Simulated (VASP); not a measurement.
# HgPd (P4/mmm) in VASP: notebook

The runs below take HgPd through single point, with PBEsol.

All numbers are computed with VASP 6.6.1; they aren't measurements. Logs are shortened: lines on timing, memory, paths and dates and some standing lists are left out, and cuts for length are marked.

## (1) The cell of the first run

The structure is tetragonal, space group P4/mmm (No. 123). Conventional cell: a = 2.939 Å, b = 2.939 Å, c = 3.637 Å, α = 90.00°, β = 90.00°, γ = 90.00°. Within 3.7 Å of Hg (site symmetry 4/mmm) lie 8 Pd at 2.76 Å and 6 Hg at 2.94 to 3.64 Å. Pd (site symmetry 4/mmm) has 8 Hg at 2.76 Å and 6 Pd at 2.94 to 3.64 Å within 3.7 Å.

## (2) Single point, PBEsol (strain -0.030 along x and y, -0.015 along z)

Contents of INCAR:

```
ALGO     = Fast           # electronic algorithm
EDIFF    = 1E-6           # SCF threshold, eV
ENCUT    = 520            # plane-wave cutoff, eV
GGA      = PS             # functional
ISIF     = 2              # what is computed and relaxed
ISMEAR   = 0              # smearing method
LASPH    = T              # aspherical terms in the spheres
LCHARG   = F              # write CHGCAR
LREAL    = F              # projectors in reciprocal space
LWAVE    = F              # write WAVECAR
NBANDS   = 18             # bands
NELM     = 80             # most SCF steps
PREC     = Accurate       # precision mode
SIGMA    = 0.15           # smearing width, eV
```

Contents of KPOINTS:

```
k-points
0
Gamma
  16 16 14
```

Contents of POSCAR:

```
HgPd
1.0
    2.9390539807      0.0000000000      0.0000000000
    0.0000000000      2.9390539807      0.0000000000
    0.0000000000      0.0000000000      3.6366200000
Hg Pd
1 1
Direct
    0.0000000000      0.0000000000      0.0000000000
    0.5000000000      0.5000000000      0.5000000000
```

Potentials or basis: VASP PAW PBE potentials, release 64 (Hg, Pd).

Run with:

```sh
cat potpaw_PBE.64/Hg/POTCAR potpaw_PBE.64/Pd/POTCAR > POTCAR
mpirun -np 1 vasp_std > vasp.out
```

OUTCAR:

```text
EDIFF = 1E-6
   ENCUT = 520
   GGA = PS
   ISIF = 2
   ISMEAR = 0
   LASPH = T
   LREAL = F
   NELM = 80
   PREC = Accurate

 ion  position               nearest neighbor table
   1  0.000  0.000  0.000-   2 2.76   2 2.76   2 2.76   2 2.76   2 2.76   2 2.76   2 2.76   2 2.76

   2  0.500  0.500  0.500-   1 2.76   1 2.76   1 2.76   1 2.76   1 2.76   1 2.76   1 2.76   1 2.76

  LATTYP: Found a simple tetragonal cell.
 ALAT       =     2.9390539807
 C/A-ratio  =     1.2373437248

  Lattice vectors:

 A1 = (   2.9390539807,   0.0000000000,   0.0000000000)
 A2 = (   0.0000000000,   2.9390539807,   0.0000000000)
 A3 = (   0.0000000000,   0.0000000000,   3.6366200000)

Analysis of symmetry for initial positions (statically):
=====================================================================
 Subroutine PRICEL returns:
 Original cell was already a primitive cell.

 Routine SETGRP: Setting up the symmetry group for a
 simple tetragonal supercell.

 Subroutine GETGRP returns: Found 16 space group operations
 (whereof 16 operations were pure point group operations)
 out of a pool of 16 trial point group operations.

The static configuration has the point symmetry D_4h.

Analysis of symmetry for dynamics (positions and initial velocities):
=====================================================================
 Subroutine PRICEL returns:
 Original cell was already a primitive cell.

 Routine SETGRP: Setting up the symmetry group for a
 simple tetragonal supercell.

 Subroutine GETGRP returns: Found 16 space group operations
 (whereof 16 operations were pure point group operations)
 out of a pool of 16 trial point group operations.

The dynamic configuration has the point symmetry D_4h.

 Subroutine INISYM returns: Found 16 space group operations
 (whereof 16 operations are pure point group operations),
 and found     1 'primitive' translations

----------------------------------------------------------------------------------------

                                     Primitive cell

  volume of cell :      31.4133

  direct lattice vectors                    reciprocal lattice vectors
     2.939053981  0.000000000  0.000000000     0.340245537  0.000000000  0.000000000
     0.000000000  2.939053981  0.000000000     0.000000000  0.340245537  0.000000000
     0.000000000  0.000000000  3.636620000     0.000000000  0.000000000  0.274980614

  length of vectors
     2.939053981  2.939053981  3.636620000     0.340245537  0.340245537  0.274980614

  position of ions in fractional coordinates (direct lattice)
     0.000000000  0.000000000  0.000000000
     0.500000000  0.500000000  0.500000000

  ion indices of the primitive-cell ions
   primitive index   ion index
                 1           1
                 2           2

----------------------------------------------------------------------------------------

 KPOINTS: k-points

Automatic generation of k-mesh.
 Grid dimensions read from file:
 generate k-points for:   16   16   14

 Generating k-lattice:

  Cartesian coordinates                     Fractional coordinates (reciprocal lattice)
     0.021265346  0.000000000  0.000000000     0.062500000  0.000000000  0.000000000
     0.000000000  0.021265346  0.000000000     0.000000000  0.062500000  0.000000000
     0.000000000  0.000000000  0.019641472     0.000000000  0.000000000  0.071428571

  Length of vectors
     0.021265346  0.021265346  0.019641472

  Shift w.r.t. Gamma in fractional coordinates (k-lattice)
     0.000000000  0.000000000  0.000000000

 Subroutine IBZKPT returns following result:
 ===========================================

 Found    360 irreducible k-points:

 Following reciprocal coordinates:
            Coordinates               Weight
  0.000000  0.000000  0.000000      1.000000
  0.062500  0.000000  0.000000      4.000000
  0.125000  0.000000  0.000000      4.000000
  0.187500  0.000000  0.000000      4.000000
  0.250000  0.000000  0.000000      4.000000
  0.312500  0.000000  0.000000      4.000000
[... 16 lines left out ...]
[... 52 lines left out ...]
      6       0.8462      2.00000
[... 10 lines left out ...]
     17      23.0523      0.00000
     18      23.9402      0.00000

 k-point     7 :       0.3750    0.0000    0.0000
  band No.  band energies     occupation
      1      -1.0699      2.00000
      2      -0.1898      2.00000
      3      -0.0909      2.00000
      4       0.5697      2.00000
      5       0.9211      2.00000
      6       1.0229      2.00000
[... 10 lines left out ...]
     17      21.8442      0.00000
     18      23.8257      0.00000

 k-point     8 :       0.4375    0.0000    0.0000
  band No.  band energies     occupation
      1      -0.9520      2.00000
      2      -0.1680      2.00000
      3      -0.0438      2.00000
      4       0.4967      2.00000
      5       0.9729      2.00000
      6       1.8629      2.00000
[... 10 lines left out ...]
     17      22.8287      0.00000
     18      23.8359      0.00000
[... 229 lines left out ...]
     17      24.4961      0.00000
     18      25.7804      0.00000

 k-point    20 :       0.2500    0.1250    0.0000
  band No.  band energies     occupation
      1      -1.2518      2.00000
      2      -0.5674      2.00000
      3      -0.3122      2.00000
      4       0.0929      2.00000
      5       0.6031      2.00000
      6       0.7437      2.00000
[... 10 lines left out ...]
     17      24.2232      0.00000
     18      25.2585      0.00000

 k-point    21 :       0.3125    0.1250    0.0000
  band No.  band energies     occupation
      1      -0.9404      2.00000
      2      -0.3835      2.00000
      3      -0.0517      2.00000
      4       0.0329      2.00000
      5       0.6099      2.00000
      6       0.8817      2.00000
[... 10 lines left out ...]
     17      23.2241      0.00000
     18      24.1486      0.00000

 k-point    22 :       0.3750    0.1250    0.0000
  band No.  band energies     occupation
      1      -0.7284      2.00000
      2      -0.2258      2.00000
      3      -0.1725      2.00000
      4       0.0882      2.00000
      5       0.6126      2.00000
      6       1.5272      2.00000
[... 10 lines left out ...]
     17      21.9232      0.00000
     18      23.0071      0.00000

 k-point    23 :       0.4375    0.1250    0.0000
  band No.  band energies     occupation
      1      -0.5931      2.00000
      2      -0.2522      2.00000
      3      -0.1142      2.00000
      4       0.0248      2.00000
      5       0.6123      2.00000
      6       2.3867      2.00000
[... 10 lines left out ...]
     17      20.5586      0.00000
     18      22.0364      0.00000

 k-point    24 :       0.5000    0.1250    0.0000
  band No.  band energies     occupation
      1      -0.5429      2.00000
      2      -0.2800      2.00000
      3      -0.0656      2.00000
      4      -0.0177      2.00000
      5       0.6117      2.00000
      6       2.9428      2.00000
[... 10 lines left out ...]
     17      20.5080      0.00000
     18      21.4630      0.00000

 [... further k-points ...]

------------------------ aborting loop because EDIFF is reached ----------------------------------------

  FORCE on cell =-STRESS in cart. coord.  units (eV):
  Direction    XX          YY          ZZ          XY          YZ          ZX
  --------------------------------------------------------------------------------------
  -------------------------------------------------------------------------------------
  Total        2.9917968      2.9917968      3.0587034      0.0000000     -0.0000000      0.0000000
  in kB      152.5912512    152.5912512    156.0037003      0.0000000     -0.0000000      0.0000000
  external PRESSURE =     153.7287342 kB  Pullay stress =       0.0000000 kB

 VOLUME and BASIS-vectors are now :
 -----------------------------------------------------------------------------
  energy-cutoff  :      520.00
  volume of cell :       31.41
      direct lattice vectors                 reciprocal lattice vectors
     2.939053981  0.000000000  0.000000000     0.340245537  0.000000000  0.000000000
     0.000000000  2.939053981  0.000000000     0.000000000  0.340245537  0.000000000
     0.000000000  0.000000000  3.636620000     0.000000000  0.000000000  0.274980614

 POSITION                                       TOTAL-FORCE (eV/Angst)
 -----------------------------------------------------------------------------------
      0.00000      0.00000      0.00000         0.000000      0.000000      0.000000
      1.46953      1.46953      1.81831         0.000000      0.000000      0.000000
 -----------------------------------------------------------------------------------
    total drift:                                0.000000      0.000000     -0.000000

  FREE ENERGIE OF THE ION-ELECTRON SYSTEM (eV)
  ---------------------------------------------------
  free  energy   TOTEN  =        -6.8659063265 eV

  energy  without entropy=       -6.8616225922  energy(sigma->0) =       -6.86376446
```

Run time: 1.8 min. Hardware: 1 thread of Intel Xeon 8259CL, shared host; peak memory 0.32 GiB.

What came out:

```yaml
Free_energy: -6.8659 eV
Pressure: 15.4 GPa
Band_gap_on_the_k_mesh: zero (bands 11 and 12 overlap by 4.41 eV)
```

Caveat: the cell differs from its parent crystal (strain -0.030 along x and y, -0.015 along z); the cell stands under pressure; the PAW data sets were made with another functional, which shifts forces and pressure a little; spin-orbit coupling is left out, which moves the levels of the heavy elements.

## (3) Single point, PBEsol (strain -0.030 along x and y, +0.000 along z)

Contents of INCAR:

```
ALGO = Fast
EDIFF = 1E-6
ENCUT = 520
GGA = PS
ISIF = 2
ISMEAR = 0
LASPH = True
LCHARG = False
LREAL = False
LWAVE = False
NBANDS = 18
NELM = 60
PREC = Accurate
SIGMA = 0.15
```

KPOINTS is that of step 2.

Changes to POSCAR since step 2:

```diff
@@ -4,3 +4,3 @@
     0.0000000000      2.9390539807      0.0000000000
-    0.0000000000      0.0000000000      3.6366200000
+    0.0000000000      0.0000000000      3.6920000000
 Hg Pd
```

Potentials or basis: VASP PAW PBE potentials, release 64 (Hg, Pd).

Run with:

```sh
cat potpaw_PBE.64/Hg/POTCAR potpaw_PBE.64/Pd/POTCAR > POTCAR
mpirun -np 1 vasp_std > vasp.out
```

Wall time 1.7 min (1 thread of Intel Xeon 8259CL, shared host); peak memory 0.32 GiB.

It converged, with:

- Free energy: -6.9072 eV
- Pressure: 12.0 GPa
- Band gap on the k mesh: zero (bands 11 and 12 overlap by 4.33 eV)

Stress tensor (GPa, compression positive):
```
12.16  0.00  0.00
 0.00 12.16  0.00
 0.00  0.00 11.72
```

Levels at points of the mesh, in eV from the Fermi level:
| k point | band 7 | band 8 | band 9 | band 10 | band 11 | band 12 | band 13 | band 14 | band 15 | band 16 |
| --- | --- | --- | --- | --- | --- | --- | --- | --- | --- | --- |
| (0.00, 0.00, 0.00) | -3.69 | -2.92 | -1.54 | -1.54 | -1.37 | 2.21 | 8.63 | 8.69 | 8.69 | 15.60 |
| (0.50, 0.00, 0.00) | -3.89 | -3.79 | -3.51 | -2.59 | -2.07 | 0.39 | 9.98 | 10.44 | 11.30 | 11.36 |
| (0.50, 0.50, 0.00) | -1.76 | -1.70 | -1.70 | -0.75 | -0.14 | -0.14 | 3.76 | 7.04 | 10.38 | 11.01 |
| (0.00, 0.00, 0.50) | -5.96 | -4.19 | -2.51 | -2.51 | -2.17 | -1.55 | 13.54 | 13.54 | 14.84 | 15.12 |
| (0.50, 0.00, 0.50) | -3.32 | -1.86 | -1.76 | -1.53 | -1.39 | -1.08 | 2.24 | 4.86 | 13.94 | 14.39 |
| (0.50, 0.50, 0.50) | -4.42 | -4.42 | -1.84 | -0.74 | 2.01 | 5.61 | 5.61 | 6.68 | 6.68 | 7.59 |

Caveat: the cell differs from its parent crystal (strain -0.030 along x and y, +0.000 along z); the cell stands under pressure; the PAW data sets were made with another functional, which shifts forces and pressure a little; spin-orbit coupling is left out, which moves the levels of the heavy elements.

## (4) Single point, PBEsol (strain -0.015 along x and y, -0.030 along z)

Contents of INCAR:

```
PREC = Accurate
ENCUT = 520
EDIFF = 1E-7
ISMEAR = 0
SIGMA = 0.15
LREAL = False
LASPH = True
NELM = 100
ALGO = Fast
ISIF = 2
LWAVE = False
LCHARG = False
GGA = PS
NBANDS = 18
```

Contents of KPOINTS:

```
Automatic mesh
0
Gamma
  16 16 14
```

Contents of POSCAR:

```
HgPd
1.0
    2.9845032690      0.0000000000      0.0000000000
    0.0000000000      2.9845032690      0.0000000000
    0.0000000000      0.0000000000      3.5812400000
Hg Pd
1 1
Direct
    0.0000000000      0.0000000000      0.0000000000
    0.5000000000      0.5000000000      0.5000000000
```

Run with:

```sh
cat potpaw_PBE.64/Hg/POTCAR potpaw_PBE.64/Pd/POTCAR > POTCAR
mpirun -np 1 vasp_std > vasp.out
```

It took 2.1 min on 1 thread of Intel Xeon 8259CL, shared host; peak memory 0.33 GiB.

It converged, with:

| Item | Value |
| --- | --- |
| Free energy | -6.9042 eV |
| Pressure | 12.1 GPa |
| Band gap on the k mesh | zero (bands 11 and 12 overlap by 4.23 eV) |

Stress tensor (GPa, compression positive):
```
11.65  0.00  0.00
 0.00 11.65  0.00
 0.00  0.00 12.99
```

Levels at points of the mesh, in eV from the Fermi level:
```csv
k point,band 9,band 10,band 11,band 12,band 13,band 14
"(0.00, 0.00, 0.00)",-1.62,-1.62,-1.52,2.86,8.12,8.12
"(0.50, 0.00, 0.00)",-3.79,-2.76,-2.19,0.13,10.60,10.82
"(0.50, 0.50, 0.00)",-1.71,-0.97,-0.41,-0.41,3.50,6.61
"(0.00, 0.00, 0.50)",-2.69,-2.69,-1.94,-1.76,13.35,13.35
"(0.50, 0.00, 0.50)",-1.79,-1.59,-1.49,-1.17,2.30,4.81
"(0.50, 0.50, 0.50)",-1.81,-0.96,1.71,5.73,5.73,6.63
```

Caveat: the cell differs from its parent crystal (strain -0.015 along x and y, -0.030 along z); the cell stands under pressure; the PAW data sets were made with another functional, which shifts forces and pressure a little; spin-orbit coupling is left out, which moves the levels of the heavy elements.

## (5) Single point, PBEsol (strain -0.030 along x and y, +0.015 along z)

Contents of INCAR:

```
PREC = Accurate
ENCUT = 520
EDIFF = 1E-6
ISMEAR = 0
SIGMA = 0.15
LREAL = F
LASPH = T
NELM = 60
ALGO = Fast
ISIF = 2
LWAVE = F
LCHARG = F
GGA = PS
NBANDS = 18
```

Contents of KPOINTS:

```
regular mesh
0
Gamma
  16 16 14
```

Contents of POSCAR:

```
HgPd
1.0
    2.9390539807      0.0000000000      0.0000000000
    0.0000000000      2.9390539807      0.0000000000
    0.0000000000      0.0000000000      3.7473800000
Hg Pd
1 1
Direct
    0.0000000000      0.0000000000      0.0000000000
    0.5000000000      0.5000000000      0.5000000000
```

Run with:

```sh
cat potpaw_PBE.64/Hg/POTCAR potpaw_PBE.64/Pd/POTCAR > POTCAR
mpirun -np 1 vasp_std > vasp.out
```

Run time: 1.8 min. Hardware: 1 thread of Intel Xeon 8259CL, shared host; peak memory 0.33 GiB.

It converged, with:

```yaml
Free_energy: -6.9373 eV
Pressure: 9.0 GPa
Band_gap_on_the_k_mesh: zero (bands 11 and 12 overlap by 4.30 eV)
```

Stress tensor (GPa, compression positive):
```
9.39 0.00 0.00
0.00 9.39 0.00
0.00 0.00 8.11
```

Levels at points of the mesh, in eV from the Fermi level:
| k point | band 7 | band 8 | band 9 | band 10 | band 11 | band 12 | band 13 | band 14 | band 15 | band 16 |
| --- | --- | --- | --- | --- | --- | --- | --- | --- | --- | --- |
| (0.00, 0.00, 0.00) | -3.64 | -2.88 | -1.48 | -1.48 | -1.29 | 2.03 | 8.24 | 8.84 | 8.84 | 15.56 |
| (0.50, 0.00, 0.00) | -3.82 | -3.68 | -3.41 | -2.47 | -1.98 | 0.47 | 9.69 | 10.21 | 11.03 | 11.08 |
| (0.50, 0.50, 0.00) | -1.68 | -1.68 | -1.68 | -0.66 | 0.00 | 0.00 | 3.74 | 7.07 | 10.18 | 10.89 |
| (0.00, 0.00, 0.50) | -5.84 | -4.08 | -2.39 | -2.39 | -2.19 | -1.45 | 13.47 | 13.47 | 14.89 | 15.09 |
| (0.50, 0.00, 0.50) | -3.27 | -1.80 | -1.72 | -1.48 | -1.33 | -0.98 | 2.16 | 4.79 | 14.02 | 14.48 |
| (0.50, 0.50, 0.50) | -4.28 | -4.28 | -1.80 | -0.65 | 2.05 | 5.52 | 5.52 | 6.64 | 6.64 | 7.61 |

Caveat: the cell differs from its parent crystal (strain -0.030 along x and y, +0.015 along z); the cell stands under pressure; the PAW data sets were made with another functional, which shifts forces and pressure a little; spin-orbit coupling is left out, which moves the levels of the heavy elements.

## (6) Single point, PBEsol (strain -0.015 along x and y, -0.015 along z)

Contents of INCAR:

```
PREC = Accurate
ENCUT = 520
EDIFF = 1E-6
ISMEAR = 0
SIGMA = 0.15
LREAL = F
LASPH = T
NELM = 80
ALGO = Fast
ISIF = 2
LWAVE = F
LCHARG = T
GGA = PS
LELF = T
LVHAR = T
NBANDS = 18
```

KPOINTS is that of step 5.

Contents of POSCAR:

```
HgPd
1.0
    2.9845032690      0.0000000000      0.0000000000
    0.0000000000      2.9845032690      0.0000000000
    0.0000000000      0.0000000000      3.6366200000
Hg Pd
1 1
Direct
    0.0000000000      0.0000000000      0.0000000000
    0.5000000000      0.5000000000      0.5000000000
```

Potentials or basis: VASP PAW PBE potentials, release 64 (Hg, Pd).

Run with:

```sh
cat potpaw_PBE.64/Hg/POTCAR potpaw_PBE.64/Pd/POTCAR > POTCAR
mpirun -np 1 vasp_std > vasp.out
```

It took 1.9 min on 1 thread of Intel Xeon 8259CL, shared host; peak memory 0.33 GiB.

Results (log left out):

* Free energy: -6.9392 eV
* Pressure: 8.9 GPa
* Band gap on the k mesh: zero (bands 11 and 12 overlap by 4.15 eV)

Stress tensor (GPa, compression positive):
```
8.57 0.00 0.00
0.00 8.57 0.00
0.00 0.00 9.46
```

Levels at points of the mesh, in eV from the Fermi level:
```csv
k point,band 8,band 9,band 10,band 11,band 12,band 13,band 14,band 15
"(0.00, 0.00, 0.00)",-2.87,-1.58,-1.58,-1.46,2.64,8.26,8.26,8.96
"(0.50, 0.00, 0.00)",-3.74,-3.70,-2.65,-2.11,0.20,10.27,10.55,11.46
"(0.50, 0.50, 0.00)",-1.70,-1.70,-0.89,-0.28,-0.28,3.47,6.63,10.55
"(0.00, 0.00, 0.50)",-4.10,-2.58,-2.58,-1.98,-1.66,13.26,13.26,14.42
"(0.50, 0.00, 0.50)",-1.76,-1.75,-1.56,-1.44,-1.09,2.20,4.72,13.72
"(0.50, 0.50, 0.50)",-4.40,-1.79,-0.88,1.73,5.63,5.63,6.57,6.57
```

Caveat: the cell differs from its parent crystal (strain -0.015 along x and y, -0.015 along z); the cell stands under pressure; the PAW data sets were made with another functional, which shifts forces and pressure a little; spin-orbit coupling is left out, which moves the levels of the heavy elements.

## (7) The runs side by side

```tsv
cell	further INCAR settings	gap on the mesh (eV)	pressure (GPa)
a = 2.939, b = 2.939, c = 3.637 Å, 2 atoms	ALGO = Fast; EDIFF = 1e-06; NBANDS = 18	none	15.4
a = 2.939, b = 2.939, c = 3.692 Å, 2 atoms	ALGO = Fast; EDIFF = 1e-06; NBANDS = 18	none	12.0
a = 2.985, b = 2.985, c = 3.581 Å, 2 atoms	ALGO = Fast; EDIFF = 1e-07; NBANDS = 18	none	12.1
a = 2.939, b = 2.939, c = 3.747 Å, 2 atoms	ALGO = Fast; EDIFF = 1e-06; NBANDS = 18	none	9.0
a = 2.985, b = 2.985, c = 3.637 Å, 2 atoms	ALGO = Fast; EDIFF = 1e-06; NBANDS = 18	none	8.9
```

Alike in all rows: task single point; level PBEsol; potentials or basis VASP PAW PBE potentials, release 64 (Hg, Pd); no spin polarisation; k mesh 16 × 16 × 14; cutoff (eV) 520; smearing gaussian 0.15 eV.

Caveats: the cell stands under pressure; the PAW data sets were made with another functional, which shifts forces and pressure a little; spin-orbit coupling is left out, which moves the levels of the heavy elements.

Absolute energies hang on the potentials; compare differences alone.
